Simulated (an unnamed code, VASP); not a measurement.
# Si2W in two plane-wave programs

One calculation is typed for both programs; each brings its own data sets. How far apart do they land? The cell is taken from a series of runs on this material, whose earlier steps may have relaxed, scaled, displaced or heated it; both programs get it as it stands.

Program: the unnamed code. Level of theory: plane waves, with VASP 6.6.1 beside it; RPBE. Results are calculated unless marked as measured.

**1. Set-up**

The structure is hexagonal, space group P6_222 (No. 180). Conventional cell: a = 4.617 Å, b = 4.617 Å, c = 6.653 Å, α = 90.00°, β = 90.00°, γ = 120.00°. Nearest to Si lie 5 Si at 2.57 to 2.69 Å and 5 W at 2.59 to 2.69 Å. Nearest to W lie 10 Si at 2.59 to 2.69 Å. Farther neighbours are not listed.

**2. VASP: relaxation of cell and atoms, RPBE**

The relaxed volume is the usual yardstick between codes: in a stiff, nearly cubic crystal its relative difference is about their pressure difference at one cell divided by the bulk modulus.

Lines of VASP's logs that name or quote its potential files are left out.

INCAR reads:

```
SYSTEM = Si2W
PREC = Accurate
ENCUT = 600
EDIFF = 1E-07
NELM = 120
ISMEAR = 0
SIGMA = 0.1
LREAL = .FALSE.
ALGO = Normal
GGA = RP
NBANDS = 30
LASPH = .TRUE.
LORBIT = 11
LWAVE = .FALSE.
LCHARG = .FALSE.
ISIF = 3
IBRION = 2
NSW = 80
EDIFFG = -0.005
GGA_COMPAT = .FALSE.
NELMIN = 4
EFERMI = MIDGAP
KPAR = 2
```

POSCAR reads:

```
Si2W
1.0
    4.6168520000      0.0000000000      0.0000000000
   -2.3084260000      3.9983110000      0.0000000000
    0.0000000000      0.0000000000      6.6532220000
Si W
6 3
Direct
    0.8363740339      0.6727480679      0.5000000000
    0.1636259630      0.8363741590      0.8333333834
    0.6727481960      0.8363741590      0.1666666166
    0.1636259661      0.3272519321      0.5000000000
    0.8363741621      0.1636260911      0.8333333834
    0.3272521456      0.1636260911      0.1666666166
    0.0000000625      0.5000001251      0.1666666166
    0.5000000625      0.5000001251      0.8333333834
    0.5000000000      0.0000000000      0.5000000000
```

KPOINTS reads:

```
Automatic mesh
0
Gamma
9 9 6
0 0 0
```

PAW data sets: Si and W (PBE family, release 64).

Run with:

```
$ mpirun -np 2 vasp_std
```

Numbers of over 12 decimals in the logs are rounded to 6 here.

What it wrote:

```text
[banner, memory and clock lines left out]
running    2 mpi-ranks, on    1 nodes
 distrk:  each k-point on    1 cores,    2 groups
 distr:  one band on    1 cores,    1 groups

 POSCAR found type information on POSCAR SiW
 POSCAR found :  2 types and       9 ions
|                                                                             |
|               ----> ADVICE to this user running VASP <----                  |
|                                                                             |
|     You enforced a specific xc type in the INCAR file but a different       |
|     [... a line on the potential file left out ...]
|     I HOPE YOU KNOW WHAT YOU ARE DOING!                                     |
|                                                                             |

 LDA part: xc-table for (Slater+PW92), standard interpolation
 POSCAR, INCAR and KPOINTS ok, starting setup
 FFT: planning ... GRIDC
 FFT: planning ... GRID_SOFT
 FFT: planning ... GRID
 WAVECAR not read
 entering main loop
       N       E                     dE             d eps       ncg     rms          rms(c)
DAV:   1     0.138492772198E+03    0.13849E+03   -0.19612E+04  2880   0.139E+03
DAV:   2    -0.580169322180E+02   -0.19651E+03   -0.18739E+03  3440   0.270E+02
DAV:   3    -0.726475810143E+02   -0.14631E+02   -0.14010E+02  3944   0.570E+01
DAV:   4    -0.730561294762E+02   -0.40855E+00   -0.40453E+00  3906   0.102E+01
DAV:   5    -0.730638020876E+02   -0.76726E-02   -0.76562E-02  3830   0.137E+00    0.418E+01
DAV:   6    -0.709484173949E+02    0.21154E+01   -0.10397E+01  4252   0.125E+01    0.169E+01
DAV:   7    -0.706397545705E+02    0.30866E+00   -0.10437E+00  3728   0.493E+00    0.872E+00
DAV:   8    -0.705745348785E+02    0.65220E-01   -0.12908E-01  3908   0.179E+00    0.104E+00
DAV:   9    -0.705733039277E+02    0.12310E-02   -0.19654E-02  4090   0.589E-01    0.541E-01
DAV:  10    -0.705730309696E+02    0.27296E-03   -0.25525E-03  3876   0.240E-01    0.681E-02
DAV:  11    -0.705729954102E+02    0.35559E-04   -0.10598E-04  3878   0.596E-02    0.292E-02
DAV:  12    -0.705729933587E+02    0.20515E-05   -0.36334E-06  4026   0.994E-03    0.138E-02
DAV:  13    -0.705729922194E+02    0.11393E-05   -0.35809E-06  4062   0.763E-03    0.476E-03
DAV:  14    -0.705729917626E+02    0.45676E-06   -0.37506E-07  3372   0.292E-03    0.203E-03
DAV:  15    -0.705729917215E+02    0.41102E-07   -0.11355E-08  2328   0.648E-04
   1 F= -.70572992E+02 E0= -.70572627E+02  d E =-.705730E+02
 curvature:   0.00 expect dE= 0.000E+00 dE for cont linesearch  0.000E+00
 trial: gam= 0.00000 g(F)=  0.991E-05 g(S)=  0.134E-01 ort = 0.000E+00 (trialstep = 0.100E+01)
 search vector abs. value=  0.134E-01
 bond charge predicted
       N       E                     dE             d eps       ncg     rms          rms(c)
DAV:   1    -0.705753532413E+02   -0.23615E-02   -0.34905E-01  3148   0.297E+00    0.150E+00
DAV:   2    -0.705694026257E+02    0.59506E-02   -0.11907E-02  3456   0.532E-01    0.774E-01
DAV:   3    -0.705680170679E+02    0.13856E-02   -0.25263E-03  3976   0.238E-01    0.138E-01
DAV:   4    -0.705678996599E+02    0.11741E-03   -0.27578E-04  3822   0.639E-02    0.465E-02
DAV:   5    -0.705678892002E+02    0.10460E-04   -0.55159E-05  4222   0.435E-02    0.383E-02
DAV:   6    -0.705678877274E+02    0.14727E-05   -0.96466E-06  4124   0.140E-02    0.111E-02
DAV:   7    -0.705678847934E+02    0.29340E-05   -0.18654E-06  3830   0.582E-03    0.150E-03
DAV:   8    -0.705678852195E+02   -0.42612E-06   -0.14803E-07  2322   0.205E-03    0.199E-03
DAV:   9    -0.705678852822E+02   -0.62706E-07   -0.44195E-08  2184   0.104E-03
   2 F= -.70567885E+02 E0= -.70567500E+02  d E =0.510644E-02
 trial-energy change:    0.005106  1 .order    0.004839   -0.013388    0.023065
 step:   0.3571(harm=  0.3673)  dis= 0.00010  next Energy=   -70.575370 (dE=-0.238E-02)
 bond charge predicted
       N       E                     dE             d eps       ncg     rms          rms(c)
DAV:   1    -0.705782557250E+02   -0.10371E-01   -0.14533E-01  3082   0.193E+00    0.968E-01
DAV:   2    -0.705758797990E+02    0.23759E-02   -0.50324E-03  3422   0.342E-01    0.496E-01
DAV:   3    -0.705753743779E+02    0.50542E-03   -0.10381E-03  3972   0.155E-01    0.858E-02
DAV:   4    -0.705753445304E+02    0.29848E-04   -0.10941E-04  3830   0.404E-02    0.298E-02
DAV:   5    -0.705753481374E+02   -0.36070E-05   -0.20397E-05  4192   0.271E-02    0.245E-02
DAV:   6    -0.705753482599E+02   -0.12253E-06   -0.35057E-06  4056   0.834E-03    0.684E-03
DAV:   7    -0.705753494475E+02   -0.11876E-05   -0.70885E-07  3630   0.361E-03    0.866E-04
DAV:   8    -0.705753491645E+02    0.28305E-06   -0.52257E-08  2208   0.129E-03    0.123E-03
DAV:   9    -0.705753491220E+02    0.42508E-07   -0.16171E-08  2118   0.621E-04
   3 F= -.70575349E+02 E0= -.70574979E+02  d E =-.235740E-02
 curvature:  -0.18 expect dE=-0.715E-06 dE for cont linesearch -0.532E-06
 trial: gam=-0.01442 g(F)=  0.479E-07 g(S)=  0.385E-05 ort = 0.197E-03 (trialstep = 0.871E+00)
 search vector abs. value=  0.998E-06
 reached required accuracy - stopping structural energy minimisation
```

From OUTCAR (step 2):

```text
ion  position               nearest neighbor table
   1  0.836  0.673  0.500-   3 2.57   2 2.57   7 2.59   8 2.59   4 2.62   9 2.65   9 2.65   9 2.69
                             4 2.69   4 2.69
   2  0.164  0.836  0.833-   6 2.57   1 2.57   7 2.59   9 2.59   5 2.62   8 2.65   8 2.65   8 2.69
                             5 2.69   5 2.69
   3  0.673  0.836  0.167-   5 2.57   1 2.57   8 2.59   9 2.59   6 2.62   7 2.65   7 2.65   7 2.69
                             6 2.69   6 2.69
   4  0.164  0.327  0.500-   5 2.57   6 2.57   8 2.59   7 2.59   1 2.62   9 2.65   9 2.65   9 2.69
                             1 2.69   1 2.69
   5  0.836  0.164  0.833-   3 2.57   4 2.57   7 2.59   9 2.59   2 2.62   8 2.65   8 2.65   8 2.69
                             2 2.69   2 2.69
   6  0.327  0.164  0.167-   2 2.57   4 2.57   8 2.59   9 2.59   3 2.62   7 2.65   7 2.65   7 2.69
                             3 2.69   3 2.69
   7  0.000  0.500  0.167-   2 2.59   5 2.59   1 2.59   4 2.59   3 2.65   6 2.65   3 2.65   6 2.65
                             6 2.69   3 2.69   8 3.20   8 3.20   9 3.20   9 3.20
   8  0.500  0.500  0.833-   6 2.59   3 2.59   1 2.59   4 2.59   5 2.65   2 2.65   5 2.65   2 2.65
                             2 2.69   5 2.69   7 3.20   7 3.20   9 3.20   9 3.20
   9  0.500  0.000  0.500-   6 2.59   3 2.59   2 2.59   5 2.59   1 2.65   4 2.65   4 2.65   1 2.65
                             4 2.69   1 2.69   8 3.20   7 3.20   7 3.20   8 3.20

  LATTYP: Found a hexagonal cell.
 ALAT       =     4.6168520000
 C/A-ratio  =     1.4410732681

 Subroutine GETGRP returns: Found 12 space group operations
 (whereof  4 operations were pure point group operations)

The static configuration has the point symmetry D_2 .
 The point group associated with its full space group is D_6 .

 Found     48 irreducible k-points:

   k-points           NKPTS =     48   k-points in BZ     NKDIM =     48   number of bands    NBANDS=     30

   dimension x,y,z NGX =    40 NGY =   40 NGZ =   54
   dimension x,y,z NGXF=    80 NGYF=   80 NGZF=  108

   ENCUT  =  600.0 eV  44.10 Ry    6.64 a.u.   9.22  9.22 13.29*2*pi/ulx,y,z

   NELECT =      42.0000    total number of electrons

 k-points in reciprocal lattice and weights: Automatic mesh
   0.00000000  0.00000000  0.00000000       0.002
   0.11111111  0.00000000  0.00000000       0.012
   0.22222222  0.00000000  0.00000000       0.012
   0.33333333 -0.00000000  0.00000000       0.012
   0.44444444  0.00000000  0.00000000       0.012
   0.11111111  0.11111111  0.00000000       0.012
   0.22222222  0.11111111  0.00000000       0.025
   0.33333333  0.11111111  0.00000000       0.025
   0.44444444  0.11111111  0.00000000       0.012
[...]
0.33333333  0.22222222  0.50000000       0.025
   0.33333333  0.33333333  0.50000000       0.004

 average (electrostatic) potential at core
       1 -79.7568       2 -79.7568       3 -79.7568       4 -79.7568       5 -79.7568
       6 -79.7568       7 -35.1268       8 -35.1268       9 -35.1267

 E-fermi :  10.9888

 k-point     1 :       0.0000    0.0000    0.0000
  band No.  band energies     occupation
    ...
     17       7.5969      2.00000
     18       7.5969      2.00000
     19       7.9353      2.00000
     20       8.3689      2.00000
     21      10.0374      2.00000
     22      13.1715      0.00000
     23      13.1715      0.00000
     24      13.2353      0.00000
     25      13.2890      0.00000
     26      13.5543      0.00000
    ...

 k-point     2 :       0.1111    0.0000    0.0000
  band No.  band energies     occupation
    ...
     17       7.5611      2.00000
     18       7.6226      2.00000
     19       7.9498      2.00000
     20       8.2511      2.00000
     21      10.0752      2.00000
     22      12.5056      0.00000
     23      12.8193      0.00000
     24      12.9240      0.00000
     25      13.1251      0.00000
     26      13.1716      0.00000
    ...

 k-point     3 :       0.2222    0.0000    0.0000
  band No.  band energies     occupation
    ...
     17       7.8888      2.00000
     18       7.8992      2.00000
     19       8.0925      2.00000
     20       8.1995      2.00000
     21       9.8488      2.00000
     22      11.8580      0.00000
     23      12.1602      0.00000
     24      12.4751      0.00000
     25      12.5752      0.00000
     26      12.8101      0.00000
    ...

  Total        0.0187594      0.0187594      0.0036906     -0.0000000      0.0000000      0.0000000
  in kB        0.2434475      0.2434474      0.0478948     -0.0000000      0.0000000      0.0000000
  external PRESSURE =       0.1782632 kB  Pullay stress =       0.0000000 kB

  energy-cutoff  :      600.00
  volume of cell :      123.46
      direct lattice vectors                 reciprocal lattice vectors
     4.624629675 -0.000000000  0.000000000     0.216233530  0.124842491  0.000000000
    -2.312314837  4.005046663 -0.000000000     0.000000000  0.249684981  0.000000000
     0.000000000  0.000000000  6.665616210     0.000000000  0.000000000  0.150023639

 POSITION                                       TOTAL-FORCE (eV/Angst)
 -----------------------------------------------------------------------------------
      2.31231      2.69449      3.33281        -0.000000      0.000407     -0.000000
     -1.17734      3.34977      5.55468        -0.000352      0.000203      0.000000
      1.17734      3.34977      1.11094         0.000352      0.000203      0.000000
      0.00000      1.31056      3.33281        -0.000000     -0.000407     -0.000000
      3.48965      0.65528      5.55468         0.000352     -0.000203      0.000000
      1.13498      0.65528      1.11094        -0.000352     -0.000203      0.000000
     -1.15616      2.00252      1.11094         0.000000     -0.000000      0.000000
      1.15616      2.00252      5.55468        -0.000000     -0.000000     -0.000000
      2.31231     -0.00000      3.33281         0.000000     -0.000000     -0.000000
 -----------------------------------------------------------------------------------
    total drift:                               -0.000015     -0.000023     -0.000015

  FREE ENERGIE OF THE ION-ELECTRON SYSTEM (eV)
  ---------------------------------------------------
  free  energy   TOTEN  =       -70.5753491220 eV

  energy  without entropy=      -70.5746081191  energy(sigma->0) =      -70.57497862

 reached required accuracy - stopping structural energy minimisation

 total charge
# of ion       s       p       d       tot
------------------------------------------
    1        0.733   0.872   0.000   1.606
    2        0.733   0.872   0.000   1.606
    3        0.733   0.872   0.000   1.606
    4        0.733   0.872   0.000   1.606
    5        0.733   0.872   0.000   1.606
    6        0.733   0.872   0.000   1.606
    7        0.533   0.641   4.433   5.607
    8        0.533   0.641   4.433   5.607
    9        0.533   0.641   4.433   5.607
--------------------------------------------------
tot          5.999   7.158  13.298  26.455

[... 3 further parts left out ...]
```

The data set W keeps the semicore shell frozen, which is cheaper and a little less accurate.

[end of part 1 of 2]

[Lines on the potential files, build, host, timing and source positions are cut from VASP's logs without a mark.]

[Logs are printed without paths, hosts, clocks, repeated set-up lines and the standing remarks that a program may print on its own settings, such as how far it seeks lower states.]

[Hosts, paths, dates, database ids (printed as entryN), source tags and the programs' standing remarks are cut or masked in the printed files.]

[VASP runs that did not converge can be left out without a line of their own.]
